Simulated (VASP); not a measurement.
Wanted: the native input for a VASP 6.6.1 run.

```
Task                      : relaxation of the atoms
Functional                : PBE
Dispersion                : D3
Potentials or basis       : VASP PAW PBE potentials, release 64 (Ge_d, Zr_sv, S)
Cutoff                    : 520 eV
k mesh                    : 5 × 5 × 1
Occupations               : fermi-dirac, width 0.05 eV
Spin                      : no spin polarisation
Dipole correction         : yes
Atoms held fixed (from 0) : [0, 1, 4, 6]
Further INCAR settings    : ALGO = Normal; EDIFF = 1e-07; IBRION = 2; EDIFFG = -0.01; NSW = 40
```

The structure of ZrGe2S lies in POSCAR:

```
ZrGe2S
1.0
    3.6260000000      0.0000000000      0.0000000000
    0.0000000000      3.6260000000      0.0000000000
    0.0000000000      0.0000000000     23.0190000000
Ge Zr S
4 2 2
Selective dynamics
Direct
    0.0000000000      0.0000000000      0.3258178027  F F F
    0.5000000000      0.5000000000      0.3258178027  F F F
    0.0000000000      0.0000000000      0.6741821973  T T T
    0.5000000000      0.5000000000      0.6741821973  T T T
    0.0000000000      0.5000000000      0.4219663756  F F F
    0.5000000000      0.0000000000      0.5780336244  T T T
    0.5000000000      0.0000000000      0.4574995439  F F F
    0.0000000000      0.5000000000      0.5425004561  T T T
```

One way to write it, as run:

INCAR

```
SYSTEM = ZrGe2S
PREC = Accurate
ENCUT = 520
EDIFF = 1E-7
ISMEAR = -1
SIGMA = 0.05
LREAL = .FALSE.
LASPH = .TRUE.
NELM = 100
ALGO = Normal
ISIF = 2
LWAVE = .FALSE.
LCHARG = .FALSE.
LDIPOL = .TRUE.
IDIPOL = 3
DIPOL = 0.5 0.5 0.500
GGA = PE
IVDW = 11
IBRION = 2
NSW = 40
EDIFFG = -0.01
```

KPOINTS

```
Automatic mesh
0
G
  5 5 1
  0 0 0
```

Potentials or basis: VASP PAW PBE potentials, release 64 (Ge_d, Zr_sv, S).

Run with:

```sh
$ cat potpaw_PBE.64/Ge_d/POTCAR potpaw_PBE.64/Zr_sv/POTCAR potpaw_PBE.64/S/POTCAR > POTCAR
$ mpirun -np 1 vasp_std > vasp.out
```

It gave:

```json
{
 "Energy gained by relaxing": "15.2 meV/atom",
 "Ionic steps": "13",
 "Band gap on the k mesh": "none (metal or under the smearing width)",
 "Dispersion energy per atom": "-0.222 eV"
}
```

Wall time 11 min on 1 thread of Intel(R) Xeon(R) 6975P-C (Granite Rapids), with other jobs on the host, peak memory 0.45 GiB.
